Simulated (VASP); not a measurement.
# Ta3Ru (Fm-3m) in VASP: further runs

The runs below take Ta3Ru through relaxation of cell and atoms, with PBEsol.

Program: VASP 6.6.1. These are calculated values, not measurements. Logs are shortened: lines on timing, memory, paths and dates and some standing lists are left out, and cuts for length are marked.

## 1. The cell of the first run

It takes space group Fm-3m (No. 225, cubic). Conventional cell: a = 6.311 Å, b = 6.311 Å, c = 6.311 Å, α = 90.00°, β = 90.00°, γ = 90.00°. Within 3.6 Å of Ta (site symmetry -43m) lie 10 Ta at 2.73 to 3.16 Å and 4 Ru at 2.73 Å. Within 3.6 Å of Ta (site symmetry m-3m) lie 8 Ta at 2.73 Å and 6 Ru at 3.16 Å. Ru (site symmetry m-3m) has 14 Ta at 2.73 to 3.16 Å within 3.6 Å.

## 2. Relaxation of cell and atoms, PBEsol, target pressure 10 GPa, at which the enthalpy is minimised

File INCAR:

```
SYSTEM = Ta3Ru
ALGO = Fast
EDIFF = 1E-7
EDIFFG = -0.008
ENCUT = 600
GGA = PS
IBRION = 2
ISIF = 3
ISMEAR = 0
LASPH = .TRUE.
LCHARG = .FALSE.
LREAL = .FALSE.
LWAVE = .FALSE.
NELM = 100
NSW = 70
PREC = Accurate
PSTRESS = 100.0
SIGMA = 0.1
```

File KPOINTS:

```
k-points
0
G
  12 12 12
  0 0 0
```

File POSCAR:

```
Ta3Ru
1.0
    0.0000000000      3.1554679282      3.1554679282
    3.1554679282      0.0000000000      3.1554679282
    3.1554679282      3.1554679282      0.0000000000
Ta Ru
3 1
Direct
    0.2500000000      0.2500000000      0.2500000000
    0.7500000000      0.7500000000      0.7500000000
    0.5000000000      0.5000000000      0.5000000000
    0.0000000000      0.0000000000      0.0000000000
```

Potentials or basis: VASP PAW PBE potentials, release 64 (Ta_pv, Ru_pv).

Launch:

```sh
$ cat potpaw_PBE.64/Ta_pv/POTCAR potpaw_PBE.64/Ru_pv/POTCAR > POTCAR
$ mpirun -np 1 vasp_std > vasp.out
```

OUTCAR:

```text
SYSTEM = Ta3Ru
   EDIFF = 1E-7
   EDIFFG = -0.008
   ENCUT = 600
   GGA = PS
   IBRION = 2
   ISIF = 3
   ISMEAR = 0
   LASPH = .TRUE.
   LREAL = .FALSE.
   NELM = 100
   NSW = 70
   PREC = Accurate
   PSTRESS = 100.0

 ion  position               nearest neighbor table
   1  0.250  0.250  0.250-   4 2.73   4 2.73   4 2.73   3 2.73   4 2.73   3 2.73   3 2.73   3 2.73
                             2 3.16   2 3.16   2 3.16   2 3.16   2 3.16   2 3.16
   2  0.750  0.750  0.750-   3 2.73   3 2.73   3 2.73   3 2.73   4 2.73   4 2.73   4 2.73   4 2.73
                             1 3.16   1 3.16   1 3.16   1 3.16   1 3.16   1 3.16
   3  0.500  0.500  0.500-   1 2.73   1 2.73   1 2.73   1 2.73   2 2.73   2 2.73   2 2.73   2 2.73
                             4 3.16   4 3.16   4 3.16   4 3.16   4 3.16   4 3.16
   4  0.000  0.000  0.000-   2 2.73   2 2.73   2 2.73   1 2.73   2 2.73   1 2.73   1 2.73   1 2.73
                             3 3.16   3 3.16   3 3.16   3 3.16   3 3.16   3 3.16

  LATTYP: Found a face centered cubic cell.
 ALAT       =     6.3109358564

  Lattice vectors:

 A1 = (   0.0000000000,   3.1554679282,   3.1554679282)
 A2 = (   3.1554679282,   0.0000000000,   3.1554679282)
 A3 = (   3.1554679282,   3.1554679282,   0.0000000000)

Analysis of symmetry for initial positions (statically):
=====================================================================
 Subroutine PRICEL returns:
 Original cell was already a primitive cell.

 Routine SETGRP: Setting up the symmetry group for a
 face centered cubic supercell.

 Subroutine GETGRP returns: Found 48 space group operations
 (whereof 48 operations were pure point group operations)
 out of a pool of 48 trial point group operations.

The static configuration has the point symmetry O_h .

Analysis of symmetry for dynamics (positions and initial velocities):
=====================================================================
 Subroutine PRICEL returns:
 Original cell was already a primitive cell.

 Routine SETGRP: Setting up the symmetry group for a
 face centered cubic supercell.

 Subroutine GETGRP returns: Found 48 space group operations
 (whereof 48 operations were pure point group operations)
 out of a pool of 48 trial point group operations.

The dynamic configuration has the point symmetry O_h .

 Subroutine INISYM returns: Found 48 space group operations
 (whereof 48 operations are pure point group operations),
 and found     1 'primitive' translations

----------------------------------------------------------------------------------------

                                     Primitive cell

  volume of cell :      62.8378

  direct lattice vectors                    reciprocal lattice vectors
     0.000000000  3.155467928  3.155467928    -0.158455104  0.158455104  0.158455104
     3.155467928  0.000000000  3.155467928     0.158455104 -0.158455104  0.158455104
     3.155467928  3.155467928  0.000000000     0.158455104  0.158455104 -0.158455104

  length of vectors
     4.462505540  4.462505540  4.462505540     0.274452292  0.274452292  0.274452292

  position of ions in fractional coordinates (direct lattice)
     0.250000000  0.250000000  0.250000000
     0.750000000  0.750000000  0.750000000
     0.500000000  0.500000000  0.500000000
     0.000000000  0.000000000  0.000000000

  ion indices of the primitive-cell ions
   primitive index   ion index
                 1           1
                 2           2
                 3           3
                 4           4

----------------------------------------------------------------------------------------

 KPOINTS: k-points

Automatic generation of k-mesh.
 Grid dimensions read from file:
 generate k-points for:   12   12   12

 Generating k-lattice:

  Cartesian coordinates                     Fractional coordinates (reciprocal lattice)
    -0.013204592  0.013204592  0.013204592     0.083333333  0.000000000  0.000000000
     0.013204592 -0.013204592  0.013204592     0.000000000  0.083333333  0.000000000
[... 48 lines left out ...]
   NUPDOWN=      -1.0000    fix difference up-down
   EMIN   =  10.00;   EMAX   =-10.00  energy-range for DOS
   EFERMI =   0.00;   METHOD = LEGACY
   ISMEAR =     0;   SIGMA  =   0.10  broadening in eV -4-tet -1-fermi 0-gaus
   EFERMI_NEDOS =   21; number of points for ismear=-14 and -15
   IALGO  =     68    algorithm
   IMIX   =      4    mixing-type and parameters
     AMIX     =   0.40;   BMIX     =  1.00
     AMIX_MAG =   1.60;   BMIX_MAG =  1.00
  volume/ion in A,a.u.               =      15.71       106.01
  Fermi-wavevector in a.u.,A,eV,Ry     =   1.486051  2.808229 30.046388  2.208347
  Thomas-Fermi vector in A             =   2.599386
   LORBIT       =      0    0 simple, 1 ext, 2 COOP (PROOUT), +10 PAW based schemes
   GGA     = PS    functional components
   LHFCALC =     F    Hartree Fock is set to
   AEXX    =    0.0000 exact exchange contribution
   IVDW    =     0    specifies the selected vdW correction
   LEPSILON=     F    determine dielectric tensor
   LRPA    =     F    only Hartree local field effects (RPA)
 conjugate gradient relaxation of ions
 non-spin polarized calculation
 RMM-DIIS sequential band-by-band and
 Gauss-broadening in eV      SIGMA  =   0.10
  energy-cutoff  :      600.00
  volume of cell :       62.84
 maximum number of plane-waves:      2126
   NGX = 17   NGY = 17   NGZ = 17

--------------------------------------- Ionic step        1  -------------------------------------------

 number of electron      47.0000001 magnetization

 Free energy of the ion-electron system (eV)
  ---------------------------------------------------
  ext. energy  EPLUGINS =         0.00000000
  ---------------------------------------------------
  free energy    TOTEN  =       -48.61017398 eV

  energy without entropy =      -48.60305241  energy(sigma->0) =      -48.60661320

------------------------ aborting loop because EDIFF is reached ----------------------------------------

  FORCE on cell =-STRESS in cart. coord.  units (eV):
  Direction    XX          YY          ZZ          XY          YZ          ZX
  --------------------------------------------------------------------------------------
  -------------------------------------------------------------------------------------
  Total        4.0943565      4.0943565      4.0943565      0.0000000     -0.0000000     -0.0000000
  in kB      104.3938547    104.3938547    104.3938547      0.0000000     -0.0000000     -0.0000000
  external PRESSURE =       4.3938547 kB  Pullay stress =     100.0000000 kB
[... 65 lines left out ...]
  enthalpy is  TOTEN    =       -44.6870375851 eV   P V=        3.9465337201

--------------------------------------- Ionic step        3  -------------------------------------------

 number of electron      47.0000001 magnetization

 Free energy of the ion-electron system (eV)
  ---------------------------------------------------
  ext. energy  EPLUGINS =         0.00000000
  ---------------------------------------------------
  free energy    TOTEN  =       -48.61630972 eV

  energy without entropy =      -48.60915493  energy(sigma->0) =      -48.61273232

 E-fermi :   7.7388     XC(G=0): -13.4351

 val. band max:        7.7239283419   @ k =   0.5000   0.4167   0.0000
 cond. band min:       7.7481542966   @ k =   0.1667   0.0833   0.0000
 fundamental gap:      0.0242259547
 Fermi energy:         7.7388207655

 k-point     1 :       0.0000    0.0000    0.0000
  band No.  band energies     occupation
      1     -35.0588      2.00000
      2     -35.0588      2.00000
      3     -35.0588      2.00000
      4     -26.3286      2.00000
      5     -26.3286      2.00000
      6     -26.3286      2.00000
[... 733 lines left out ...]
     27       9.8387      0.00000
     28       9.9501      0.00000

 [... further k-points ...]

------------------------ aborting loop because EDIFF is reached ----------------------------------------

  FORCE on cell =-STRESS in cart. coord.  units (eV):
  Direction    XX          YY          ZZ          XY          YZ          ZX
  --------------------------------------------------------------------------------------
  -------------------------------------------------------------------------------------
  Total        3.9285209      3.9285209      3.9285209      0.0000000      0.0000000     -0.0000000
  in kB      100.0124135    100.0124135    100.0124135      0.0000000      0.0000000     -0.0000000
  external PRESSURE =       0.0124135 kB  Pullay stress =     100.0000000 kB
[... 19 lines left out ...]
  FREE ENERGIE OF THE ION-ELECTRON SYSTEM (eV)
  ---------------------------------------------------
  free  energy   TOTEN  =       -48.6163097185 eV

  energy  without entropy=      -48.6091549253  energy(sigma->0) =      -48.61273232

  enthalpy is  TOTEN    =       -44.6882764314 eV   P V=        3.9280332871

 reached required accuracy - stopping structural energy minimisation
```

It took 16 min on 1 thread of AMD EPYC 7R13, shared host; peak memory 0.32 GiB.

What came out:

* Free energy: -48.6163 eV
* Relaxed volume: 15.73 Å³/atom
* Relaxed cell: a = 4.465 Å, b = 4.465 Å, c = 4.465 Å, α = 60.00°, β = 60.00°, γ = 60.00°
* Space group after relaxing (to 0.1 Å): Fm-3m (No. 225)
* Energy change on relaxing (the run minimises the enthalpy): -1.5 meV/atom
* Ionic steps: 3
* Pressure after relaxing: 10.0 GPa
* Band gap on the k mesh: zero (an odd number of electrons rules out a gap without spin polarisation)

The path:
| step | energy change (eV) | largest force (eV/Å) | pressure (GPa) | volume (Å³) |
| --- | --- | --- | --- | --- |
| 1 | 0.0000 | 0.0000 | 10.44 | 62.84 |
| 2 | -0.0234 | 0.0000 | 8.67 | 63.23 |
| 3 | -0.0061 | 0.0000 | 10.00 | 62.93 |

Final structure:
```
CELL_PARAMETERS angstrom
0.00000 3.15708 3.15708
3.15708 0.00000 3.15708
3.15708 3.15708 0.00000
ATOMIC_POSITIONS crystal
Ta 0.25000 0.25000 0.25000
Ta 0.75000 0.75000 0.75000
Ta 0.50000 0.50000 0.50000
Ru 0.00000 0.00000 0.00000
```

Levels at points of the mesh, in eV from the Fermi level:
| k point | band 21 | band 22 | band 23 | band 24 | band 25 | band 26 | band 27 | band 28 |
| --- | --- | --- | --- | --- | --- | --- | --- | --- |
| (0.00, 0.00, 0.00) | -1.93 | -0.19 | -0.19 | -0.19 | 1.06 | 1.06 | 4.82 | 4.82 |
| (0.50, 0.00, 0.00) | -2.45 | -2.03 | -1.61 | -1.61 | 1.81 | 1.81 | 2.84 | 2.84 |
| (0.50, 0.50, 0.00) | -0.25 | -0.25 | 0.42 | 0.82 | 0.82 | 0.98 | 1.78 | 1.78 |

Caveat: the cell is relaxed towards a set pressure, so the run minimises the enthalpy, not the energy; the PAW data sets were made with another functional, which shifts forces and pressure a little; spin-orbit coupling is left out, which moves the levels of the heavy elements.

## 3. Relaxation of cell and atoms, PBEsol, target pressure 5 GPa, at which the enthalpy is minimised

This run uses another cell than the first one, of 16.00 Å³/atom.

File INCAR:

```
ALGO = Fast
EDIFF = 1E-6
EDIFFG = -0.008
ENCUT = 600
GGA = PS
IBRION = 2
ISIF = 3
ISMEAR = 0
LASPH = True
LCHARG = False
LREAL = False
LWAVE = False
NELM = 60
NSW = 70
PREC = Accurate
PSTRESS = 50.0
SIGMA = 0.1
```

File KPOINTS:

```
k-points
0
Gamma
  12 12 12
```

File POSCAR:

```
Ta3Ru
1.0
    0.0000000000      3.1749559870      3.1749559870
    3.1749559870      0.0000000000      3.1749559870
    3.1749559870      3.1749559870      0.0000000000
Ta Ru
3 1
Direct
    0.2500000000      0.2500000000      0.2500000000
    0.7500000000      0.7500000000      0.7500000000
    0.5000000000      0.5000000000      0.5000000000
    0.0000000000      0.0000000000      0.0000000000
```

Potentials or basis: VASP PAW PBE potentials, release 64 (Ta_pv, Ru_pv).

Launch:

```sh
$ cat potpaw_PBE.64/Ta_pv/POTCAR potpaw_PBE.64/Ru_pv/POTCAR > POTCAR
$ mpirun -np 1 vasp_std > vasp.out
```

Wall time 11 min (1 thread of AMD EPYC 7R13, shared host); peak memory 0.32 GiB.

The run converged. Its results:

- Free energy: -48.6704 eV
- Relaxed volume: 16.02 Å³/atom
- Relaxed cell: a = 4.492 Å, b = 4.492 Å, c = 4.492 Å, α = 60.00°, β = 60.00°, γ = 60.00°
- Space group after relaxing (to 0.1 Å): Fm-3m (No. 225)
- Energy change on relaxing (the run minimises the enthalpy): -0.6 meV/atom
- Ionic steps: 3
- Pressure after relaxing: 5.0 GPa
- Band gap on the k mesh: zero (an odd number of electrons rules out a gap without spin polarisation)

Step by step:
```
step  energy change (eV)  largest force (eV/Å)  pressure (GPa)  volume (Å³)
   1              0.0000                0.0000            5.32        64.01
   2             -0.0088                0.0000            4.10        64.31
   3             -0.0025                0.0000            5.00        64.09
```

Final structure:
```
Ta Ru
1.0
     0.00000    3.17622    3.17622
     3.17622    0.00000    3.17622
     3.17622    3.17622    0.00000
Ta Ru
3 1
Direct
  0.25000 0.25000 0.25000
  0.75000 0.75000 0.75000
  0.50000 0.50000 0.50000
  0.00000 0.00000 0.00000
```

Levels at points of the mesh, in eV from the Fermi level:
| k point | band 21 | band 22 | band 23 | band 24 | band 25 | band 26 | band 27 | band 28 |
| --- | --- | --- | --- | --- | --- | --- | --- | --- |
| (0.00, 0.00, 0.00) | -1.90 | -0.18 | -0.18 | -0.18 | 1.03 | 1.03 | 4.74 | 4.74 |
| (0.50, 0.00, 0.00) | -2.39 | -1.98 | -1.55 | -1.55 | 1.77 | 1.77 | 2.78 | 2.78 |
| (0.50, 0.50, 0.00) | -0.24 | -0.24 | 0.42 | 0.81 | 0.81 | 0.93 | 1.70 | 1.70 |

Caveat: the cell is relaxed towards a set pressure, so the run minimises the enthalpy, not the energy; the PAW data sets were made with another functional, which shifts forces and pressure a little; spin-orbit coupling is left out, which moves the levels of the heavy elements.

## 4. Relaxation of cell and atoms, PBEsol, target pressure 2 GPa, at which the enthalpy is minimised

This run uses another cell than the first one, of 16.01 Å³/atom.

File INCAR:

```
PREC = Accurate ; ENCUT = 600
EDIFF = 1E-7 ; ISMEAR = 0
SIGMA = 0.1 ; LREAL = False
LASPH = True ; NELM = 80
ALGO = Fast ; ISIF = 3
LWAVE = False ; LCHARG = False
GGA = PS ; IBRION = 2
NSW = 70 ; EDIFFG = -0.008
PSTRESS = 20.0
```

File KPOINTS:

```
regular mesh
0
Gamma
  12 12 12
```

File POSCAR:

```
Ta3Ru
1.0
    0.0000000000      3.1756497250      3.1756497250
    3.1756497250      0.0000000000      3.1756497250
    3.1756497250      3.1756497250      0.0000000000
Ta Ru
3 1
Direct
    0.2500000000      0.2500000000      0.2500000000
    0.7500000000      0.7500000000      0.7500000000
    0.5000000000      0.5000000000      0.5000000000
    0.0000000000      0.0000000000      0.0000000000
```

Launch:

```sh
$ cat potpaw_PBE.64/Ta_pv/POTCAR potpaw_PBE.64/Ru_pv/POTCAR > POTCAR
$ mpirun -np 1 vasp_std > vasp.out
```

Wall time 14 min (1 thread of AMD EPYC 7R13, shared host); peak memory 0.32 GiB.

It converged, with:

```yaml
Free_energy: -48.6868 eV
Relaxed_volume: 16.21 Å³/atom
Relaxed_cell: a = 4.509 Å, b = 4.509 Å, c = 4.509 Å, α = 60.00°, β = 60.00°, γ = 60.00°
Space_group_after_relaxing_to_0.1_Å: Fm-3m (No. 225)
Energy_change_on_relaxing_the_run_minimises_the_enthalpy: -4.4 meV/atom
Ionic_steps: 3
Pressure_after_relaxing: 2.0 GPa
Band_gap_on_the_k_mesh: zero (an odd number of electrons rules out a gap without spin polarisation)
```

The path:
```csv
step,energy change (eV),largest force (eV/Å),pressure (GPa),volume (Å³)
1,0.0000,0.0000,5.15,64.05
2,0.0103,0.0000,-5.81,67.02
3,-0.0174,0.0000,1.97,64.84
```

Final structure:
```
Ta Ru
1.0
     0.00000    3.18866    3.18866
     3.18866    0.00000    3.18866
     3.18866    3.18866    0.00000
Ta Ru
3 1
Direct
  0.25000 0.25000 0.25000
  0.75000 0.75000 0.75000
  0.50000 0.50000 0.50000
  0.00000 0.00000 0.00000
```

Levels at points of the mesh, in eV from the Fermi level:
```tsv
k point	band 20	band 21	band 22	band 23	band 24	band 25	band 26	band 27	band 28
(0.00, 0.00, 0.00)	-1.88	-1.88	-0.17	-0.17	-0.17	1.02	1.02	4.69	4.69
(0.50, 0.00, 0.00)	-2.35	-2.35	-1.95	-1.52	-1.52	1.74	1.74	2.74	2.74
(0.50, 0.50, 0.00)	-1.57	-0.23	-0.23	0.41	0.81	0.81	0.90	1.65	1.65
```

Caveat: the cell is relaxed towards a set pressure, so the run minimises the enthalpy, not the energy; the PAW data sets were made with another functional, which shifts forces and pressure a little; spin-orbit coupling is left out, which moves the levels of the heavy elements.

## 5. Relaxation of cell and atoms, PBEsol, target pressure -2 GPa, at which the enthalpy is minimised

This run uses another cell than the first one, of 16.64 Å³/atom.

File INCAR:

```
PREC = Accurate ; ENCUT = 600
EDIFF = 1E-6 ; ISMEAR = 0
SIGMA = 0.1 ; LREAL = F
LASPH = T ; NELM = 100
ALGO = Fast ; ISIF = 3
LWAVE = F ; LCHARG = F
GGA = PS ; IBRION = 2
NSW = 70 ; EDIFFG = -0.008
PSTRESS = -20.0
```

File KPOINTS:

```
Automatic mesh
0
Gamma
  12 12 12
```

File POSCAR:

```
Ta3Ru
1.0
    0.0000000000      3.2166252673      3.2166252673
    3.2166252673      0.0000000000      3.2166252673
    3.2166252673      3.2166252673      0.0000000000
Ta Ru
3 1
Direct
    0.2500000000      0.2500000000      0.2500000000
    0.7500000000      0.7500000000      0.7500000000
    0.5000000000      0.5000000000      0.5000000000
    0.0000000000      0.0000000000      0.0000000000
```

Launch:

```sh
$ cat potpaw_PBE.64/Ta_pv/POTCAR potpaw_PBE.64/Ru_pv/POTCAR > POTCAR
$ mpirun -np 1 vasp_std > vasp.out
```

It took 12 min on 1 thread of AMD EPYC 7R13, shared host; peak memory 0.33 GiB.

It converged, with:

```
Free energy                                                : -48.6873 eV
Relaxed volume                                             : 16.48 Å³/atom
Relaxed cell                                               : a = 4.534 Å, b = 4.534 Å, c = 4.534 Å, α = 60.00°, β = 60.00°, γ = 60.00°
Space group after relaxing (to 0.1 Å)                      : Fm-3m (No. 225)
Energy change on relaxing (the run minimises the enthalpy) : -3.2 meV/atom
Ionic steps                                                : 3
Pressure after relaxing                                    : -2.0 GPa
Band gap on the k mesh                                     : zero (an odd number of electrons rules out a gap without spin polarisation)
```

Step by step:
| step | energy change (eV) | largest force (eV/Å) | pressure (GPa) | volume (Å³) |
| --- | --- | --- | --- | --- |
| 1 | 0.0000 | 0.0000 | -4.30 | 66.56 |
| 2 | -0.0028 | 0.0000 | 4.17 | 64.29 |
| 3 | -0.0129 | 0.0000 | -2.02 | 65.91 |

Final structure:
```xyz
4
Lattice="0.0000 3.2061 3.2061 3.2061 0.0000 3.2061 3.2061 3.2061 0.0000" Properties=species:S:1:pos:R:3 pbc="T T T"
Ta    1.6030    1.6030    1.6030
Ta    4.8091    4.8091    4.8091
Ta    3.2061    3.2061    3.2061
Ru    0.0000    0.0000    0.0000
```

Levels at points of the mesh, in eV from the Fermi level:
| k point | band 21 | band 22 | band 23 | band 24 | band 25 | band 26 | band 27 | band 28 |
| --- | --- | --- | --- | --- | --- | --- | --- | --- |
| (0.00, 0.00, 0.00) | -1.85 | -0.16 | -0.16 | -0.16 | 1.00 | 1.00 | 4.62 | 4.62 |
| (0.50, 0.00, 0.00) | -2.29 | -1.90 | -1.47 | -1.47 | 1.71 | 1.71 | 2.69 | 2.70 |
| (0.50, 0.50, 0.00) | -0.22 | -0.22 | 0.41 | 0.81 | 0.81 | 0.86 | 1.58 | 1.58 |

Caveat: the cell is relaxed towards a set pressure, so the run minimises the enthalpy, not the energy; the PAW data sets were made with another functional, which shifts forces and pressure a little; spin-orbit coupling is left out, which moves the levels of the heavy elements.

## 6. Summary

| cell | gap on the mesh (eV) | pressure (GPa) |
| --- | --- | --- |
| relaxed to 10 GPa from a = 4.463 Å, angles 60.0°, 4 atoms | none | 10.0 |
| relaxed to 5 GPa from a = 4.490 Å, angles 60.0°, 4 atoms | none | 5.0 |
| relaxed to 2 GPa from a = 4.491 Å, angles 60.0°, 4 atoms | none | 2.0 |
| relaxed to -2 GPa from a = 4.549 Å, angles 60.0°, 4 atoms | none | -2.0 |

Alike in all rows: task relaxation of cell and atoms; level PBEsol; potentials or basis VASP PAW PBE potentials, release 64 (Ta_pv, Ru_pv); no spin polarisation; k mesh 12 × 12 × 12; cutoff (eV) 600; smearing gaussian 0.1 eV.

Caveats: the cell is relaxed towards a set pressure, so the run minimises the enthalpy, not the energy; the PAW data sets were made with another functional, which shifts forces and pressure a little; spin-orbit coupling is left out, which moves the levels of the heavy elements.

Absolute energies hang on the potentials; compare differences alone.

The gap in the log of VASP goes by the Fermi energy; the results here count the filled bands.